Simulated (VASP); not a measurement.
# YbCu4Pd (F-43m) in VASP: single point with PBEsol

Aim: the single point of YbCu4Pd with PBEsol.

Everything below comes from runs of VASP 6.6.1. Logs are shortened: lines on timing, memory, paths and dates and some standing lists are left out, and cuts for length are marked.

### Step 1. The cell of the first run

It takes space group F-43m (No. 216, cubic). The conventional cell has a = 6.948 Å, b = 6.948 Å, c = 6.948 Å, α = 90.00°, β = 90.00°, γ = 90.00°. Yb (site symmetry -43m) has 12 Cu at 2.88 Å and 4 Pd at 3.01 Å within 3.8 Å. Within 3.2 Å of Cu (site symmetry 3m) lie 6 Cu at 2.45 to 2.46 Å and 3 Pd at 2.88 Å and 3 Yb at 2.88 Å. Pd (site symmetry -43m) has 12 Cu at 2.88 Å and 4 Yb at 3.01 Å within 3.8 Å.

### Step 2. Single point, PBEsol

Input file INCAR:

```
SYSTEM = YbCu4Pd
ALGO     = Normal         ! electronic algorithm
EDIFF    = 1E-6           ! SCF threshold, eV
ENCUT    = 520            ! plane-wave cutoff, eV
GGA      = PS             ! functional
ISIF     = 2              ! what is computed and relaxed
ISMEAR   = 1              ! smearing method
LASPH    = .True.         ! aspherical terms in the spheres
LCHARG   = .True.         ! write CHGCAR
LELF     = .True.         ! ELF
LREAL    = .False.        ! projectors in reciprocal space
LVHAR    = .True.       
LWAVE    = .False.        ! write WAVECAR
NBANDS   = 48             ! bands
NELM     = 100            ! most SCF steps
PREC     = Accurate       ! precision mode
SIGMA    = 0.1            ! smearing width, eV
```

Input file KPOINTS:

```
k-points
0
Gamma
  6 6 6
  0 0 0
```

Input file POSCAR:

```
YbCu4Pd
1.0
    0.0000000000      3.4738364203      3.4738364203
    3.4738364203      0.0000000000      3.4738364203
    3.4738364203      3.4738364203      0.0000000000
Yb Cu Pd
1 4 1
Direct
    0.0000000000      0.0000000000      0.0000000000
    0.3754116700      0.3754116700      0.3754116700
    0.8737650000      0.3754116700      0.3754116700
    0.3754116700      0.3754116700      0.8737650000
    0.3754116700      0.8737650000      0.3754116700
    0.7500000000      0.7500000000      0.7500000000
```

Potentials or basis: VASP PAW PBE potentials, release 64 (Yb, Cu, Pd).

Launch:

```sh
cat potpaw_PBE.64/Yb/POTCAR potpaw_PBE.64/Cu/POTCAR potpaw_PBE.64/Pd/POTCAR > POTCAR
mpirun -np 1 vasp_std > vasp.out
```

OUTCAR:

```text
SYSTEM = YbCu4Pd
   EDIFF = 1E-6
   ENCUT = 520
   GGA = PS
   ISIF = 2
   ISMEAR = 1
   LASPH = .True.
   LREAL = .False.
   NELM = 100
   PREC = Accurate

 ion  position               nearest neighbor table
   1  0.000  0.000  0.000-   3 2.88   5 2.88   3 2.88   4 2.88   4 2.88   5 2.88   2 2.88   2 2.88
                             2 2.88   3 2.88   4 2.88   5 2.88   6 3.01   6 3.01   6 3.01   6 3.01
   2  0.375  0.375  0.375-   3 2.45   4 2.45   5 2.45   4 2.46   5 2.46   3 2.46   6 2.88   6 2.88
                             6 2.88   1 2.88   1 2.88   1 2.88
   3  0.874  0.375  0.375-   2 2.45   4 2.45   5 2.45   2 2.46   4 2.46   5 2.46   6 2.88   6 2.88
                             6 2.88   1 2.88   1 2.88   1 2.88
   4  0.375  0.375  0.874-   2 2.45   3 2.45   5 2.45   2 2.46   5 2.46   3 2.46   6 2.88   6 2.88
                             6 2.88   1 2.88   1 2.88   1 2.88
   5  0.375  0.874  0.375-   2 2.45   3 2.45   4 2.45   4 2.46   2 2.46   3 2.46   6 2.88   6 2.88
                             6 2.88   1 2.88   1 2.88   1 2.88
   6  0.750  0.750  0.750-   3 2.88   4 2.88   5 2.88   2 2.88   2 2.88   2 2.88   5 2.88   3 2.88
                             5 2.88   4 2.88   3 2.88   4 2.88   1 3.01   1 3.01   1 3.01   1 3.01

  LATTYP: Found a face centered cubic cell.
 ALAT       =     6.9476728406

  Lattice vectors:

 A1 = (   0.0000000000,   3.4738364203,   3.4738364203)
 A2 = (   3.4738364203,   0.0000000000,   3.4738364203)
 A3 = (   3.4738364203,   3.4738364203,   0.0000000000)

Analysis of symmetry for initial positions (statically):
=====================================================================
 Subroutine PRICEL returns:
 Original cell was already a primitive cell.

 Routine SETGRP: Setting up the symmetry group for a
 face centered cubic supercell.

 Subroutine GETGRP returns: Found 24 space group operations
 (whereof 24 operations were pure point group operations)
 out of a pool of 48 trial point group operations.

The static configuration has the point symmetry T_d .

Analysis of symmetry for dynamics (positions and initial velocities):
=====================================================================
 Subroutine PRICEL returns:
 Original cell was already a primitive cell.

 Routine SETGRP: Setting up the symmetry group for a
 face centered cubic supercell.

 Subroutine GETGRP returns: Found 24 space group operations
 (whereof 24 operations were pure point group operations)
 out of a pool of 48 trial point group operations.

The dynamic configuration has the point symmetry T_d .

 Subroutine INISYM returns: Found 24 space group operations
 (whereof 24 operations are pure point group operations),
 and found     1 'primitive' translations

----------------------------------------------------------------------------------------

                                     Primitive cell

  volume of cell :      83.8413

  direct lattice vectors                    reciprocal lattice vectors
     0.000000000  3.473836420  3.473836420    -0.143933087  0.143933087  0.143933087
     3.473836420  0.000000000  3.473836420     0.143933087 -0.143933087  0.143933087
     3.473836420  3.473836420  0.000000000     0.143933087  0.143933087 -0.143933087

  length of vectors
     4.912746579  4.912746579  4.912746579     0.249299420  0.249299420  0.249299420

  position of ions in fractional coordinates (direct lattice)
     0.000000000  0.000000000  0.000000000
     0.375411670  0.375411670  0.375411670
     0.873765000  0.375411670  0.375411670
     0.375411670  0.375411670  0.873765000
     0.375411670  0.873765000  0.375411670
     0.750000000  0.750000000  0.750000000

  ion indices of the primitive-cell ions
   primitive index   ion index
                 1           1
                 2           2
                 3           3
                 4           4
                 5           5
                 6           6

----------------------------------------------------------------------------------------

 KPOINTS: k-points

Automatic generation of k-mesh.
 Grid dimensions read from file:
 generate k-points for:    6    6    6

 Generating k-lattice:

  Cartesian coordinates                     Fractional coordinates (reciprocal lattice)
    -0.023988848  0.023988848  0.023988848     0.166666667  0.000000000  0.000000000
     0.023988848 -0.023988848  0.023988848     0.000000000  0.166666667  0.000000000
     0.023988848  0.023988848 -0.023988848     0.000000000  0.000000000  0.166666667

  Length of vectors
     0.041549903  0.041549903  0.041549903

  Shift w.r.t. Gamma in fractional coordinates (k-lattice)
     0.000000000  0.000000000  0.000000000

 Subroutine IBZKPT returns following result:
 ===========================================

 Found     16 irreducible k-points:

 Following reciprocal coordinates:
            Coordinates               Weight
  0.000000  0.000000  0.000000      1.000000
  0.166667  0.000000  0.000000      8.000000
  0.333333  0.000000  0.000000      8.000000
  0.500000  0.000000  0.000000      4.000000
  0.166667  0.166667  0.000000      6.000000
  0.333333  0.166667  0.000000     24.000000
[... 8 lines left out ...]
 -0.333333  0.333333  0.166667     24.000000
 -0.333333  0.500000  0.166667     12.000000
   k-points           NKPTS =     16   k-points in BZ     NKDIM =     16   number of bands    NBANDS=     48
   number of dos      NEDOS =    301   number of ions     NIONS =      6
   total plane-waves  NPLWV =  64000
   dimension x,y,z NGX =    40 NGY =   40 NGZ =   40
   dimension x,y,z NGXF=    80 NGYF=   80 NGZF=   80
   ions per type =               1   4   1
   NGX,Y,Z   is equivalent  to a cutoff of  13.54, 13.54, 13.54 a.u.
   NGXF,Y,Z  is equivalent  to a cutoff of  27.07, 27.07, 27.07 a.u.
 SYSTEM =  YbCu4Pd
   PREC   = accura    normal or accurate (medium, high low for compatibility)
   ISTART =      0    job   : 0-new  1-cont  2-samecut
   ICHARG =      2    charge: 1-file 2-atom 10-const
   ISPIN  =      1    spin polarized calculation?
   LNONCOLLINEAR =      F non collinear calculations
   LSORBIT =      F    spin-orbit coupling
   LASPH  =      T    aspherical Exc in radial PAW
   ENCUT  =  520.0 eV  38.22 Ry    6.18 a.u.   9.13  9.13  9.13*2*pi/ulx,y,z
   NELM   =    100;   NELMIN=  2; NELMDL= -5     # of ELM steps
   EDIFF  = 0.1E-05   stopping-criterion for ELM
   LREAL  =      F    real-space projection
   EDIFFG = 0.1E-04   stopping-criterion for IOM
   NSW    =      0    number of steps for IOM
   IBRION =     -1    ionic relax: 0-MD 1-quasi-New 2-CG
   NFREE  =      0    steps in history (QN), initial steepest desc. (CG)
   ISIF   =      2    stress and relaxation
   ISYM   =      2    0-nonsym 1-usesym 2-fastsym
   POTIM  = 0.5000    time-step for ionic-motion
   TEBEG  =    0.0;   TEEND  =   0.0 temperature during run
   PSTRESS=    0.0 pullay stress
   NELECT =      78.0000    total number of electrons
   NUPDOWN=      -1.0000    fix difference up-down
   EMIN   =  10.00;   EMAX   =-10.00  energy-range for DOS
   EFERMI =   0.00;   METHOD = LEGACY
   ISMEAR =     1;   SIGMA  =   0.10  broadening in eV -4-tet -1-fermi 0-gaus
   EFERMI_NEDOS =   21; number of points for ismear=-14 and -15
   IALGO  =     38    algorithm
   IMIX   =      4    mixing-type and parameters
     AMIX     =   0.40;   BMIX     =  1.00
     AMIX_MAG =   1.60;   BMIX_MAG =  1.00
  volume/ion in A,a.u.               =      13.97        94.30
  Fermi-wavevector in a.u.,A,eV,Ry     =   1.598160  3.020085 34.750862  2.554116
  Thomas-Fermi vector in A             =   2.695653
   LORBIT       =      0    0 simple, 1 ext, 2 COOP (PROOUT), +10 PAW based schemes
   GGA     = PS    functional components
   LHFCALC =     F    Hartree Fock is set to
   AEXX    =    0.0000 exact exchange contribution
   IVDW    =     0    specifies the selected vdW correction
   LEPSILON=     F    determine dielectric tensor
   LRPA    =     F    only Hartree local field effects (RPA)
 non-spin polarized calculation
 Methfessel and Paxton  Order N= 1 SIGMA  =   0.10
  energy-cutoff  :      520.00
  volume of cell :       83.84
 maximum number of plane-waves:      2285
 NGX is ok and might be reduce to    40
   NGX = 19   NGY = 19   NGZ = 19

 number of electron      77.9999950 magnetization

 Free energy of the ion-electron system (eV)
  ---------------------------------------------------
  ext. energy  EPLUGINS =         0.00000000
  ---------------------------------------------------
  free energy    TOTEN  =       -28.81010559 eV

  energy without entropy =      -28.86172867  energy(sigma->0) =      -28.82731328

 E-fermi :   6.6714     XC(G=0): -12.7728

 val. band max:        6.6620019284   @ k =   0.3333   0.3333   0.0000
 cond. band min:       6.6981115378   @ k =   0.3333   0.1667   0.0000
 fundamental gap:      0.0361096095
 Fermi energy:         6.6713610655

 k-point     1 :       0.0000    0.0000    0.0000
  band No.  band energies     occupation
      1     -44.3278      2.00000
      2     -16.6636      2.00000
      3     -16.6636      2.00000
      4     -16.6636      2.00000
      5      -1.8011      2.00000
      6       1.6651      2.00000
[... 40 lines left out ...]
     47      11.9180      0.00000
     48      15.0025      0.00000

 k-point     2 :       0.1667    0.0000    0.0000
  band No.  band energies     occupation
      1     -44.3277      2.00000
      2     -16.6698      2.00000
      3     -16.6638      2.00000
      4     -16.6638      2.00000
      5      -1.4970      2.00000
      6       1.7311      2.00000
[... 40 lines left out ...]
     47      12.6045      0.00000
     48      14.2690      0.00000

 k-point     3 :       0.3333    0.0000    0.0000
  band No.  band energies     occupation
      1     -44.3276      2.00000
      2     -16.6820      2.00000
      3     -16.6644      2.00000
      4     -16.6644      2.00000
      5      -0.6645      2.00000
      6       1.6281      2.00000
[... 652 lines left out ...]
     47      14.4868      0.00000
     48      15.0559      0.00000

 k-point    16 :      -0.3333    0.5000    0.1667
  band No.  band energies     occupation
      1     -44.3273      2.00000
      2     -16.6822      2.00000
      3     -16.6736      2.00000
      4     -16.6697      2.00000
      5       0.9649      2.00000
      6       1.1069      2.00000
[... 40 lines left out ...]
     47      14.3340      0.00000
     48      15.4926      0.00000

------------------------ aborting loop because EDIFF is reached ----------------------------------------

  FORCE on cell =-STRESS in cart. coord.  units (eV):
  Direction    XX          YY          ZZ          XY          YZ          ZX
  --------------------------------------------------------------------------------------
  -------------------------------------------------------------------------------------
  Total       -0.0417430     -0.0417430     -0.0417430     -0.0000000      0.0000000     -0.0000000
  in kB       -0.7976941     -0.7976941     -0.7976941     -0.0000000      0.0000000     -0.0000000
  external PRESSURE =      -0.7976941 kB  Pullay stress =       0.0000000 kB

 VOLUME and BASIS-vectors are now :
 -----------------------------------------------------------------------------
  energy-cutoff  :      520.00
  volume of cell :       83.84
      direct lattice vectors                 reciprocal lattice vectors
     0.000000000  3.473836420  3.473836420    -0.143933087  0.143933087  0.143933087
     3.473836420  0.000000000  3.473836420     0.143933087 -0.143933087  0.143933087
     3.473836420  3.473836420  0.000000000     0.143933087  0.143933087 -0.143933087

 POSITION                                       TOTAL-FORCE (eV/Angst)
 -----------------------------------------------------------------------------------
      0.00000      0.00000      0.00000        -0.000000     -0.000000     -0.000000
      2.60824      2.60824      2.60824         0.056140      0.056140      0.056140
      2.60824      4.33944      4.33944         0.056140     -0.056140     -0.056140
      4.33944      4.33944      2.60824        -0.056140     -0.056140      0.056140
      4.33944      2.60824      4.33944        -0.056140      0.056140     -0.056140
      5.21075      5.21075      5.21075        -0.000000     -0.000000     -0.000000
 -----------------------------------------------------------------------------------
    total drift:                               -0.000009     -0.000009     -0.000010

  FREE ENERGIE OF THE ION-ELECTRON SYSTEM (eV)
  ---------------------------------------------------
  free  energy   TOTEN  =       -28.8101055929 eV

  energy  without entropy=      -28.8617286662  energy(sigma->0) =      -28.82731328
```

Run time: 8.1 min. Hardware: 1 thread of Intel Xeon 8259CL, shared host; peak memory 0.29 GiB.

What came out:

* Free energy: -28.8101 eV
* Pressure: -0.1 GPa
* Largest force: 0.097 eV/Å
* Band gap on the k mesh: zero (bands 39 and 40 overlap by 0.68 eV)

Forces in eV/Å, atoms in the order of the input:
```
Yb   0.000  0.000  0.000
Cu   0.056  0.056  0.056
Cu   0.056 -0.056 -0.056
Cu  -0.056 -0.056  0.056
Cu  -0.056  0.056 -0.056
Pd   0.000  0.000  0.000
```

Caveat: the PAW data sets were made with another functional, which shifts forces and pressure a little; spin-orbit coupling is left out, which moves the levels of the heavy elements. Spin polarisation is off, so any magnetic state and its effect on volume and gap are missing.

The gap in the log of VASP goes by the Fermi energy; the results here count the filled bands.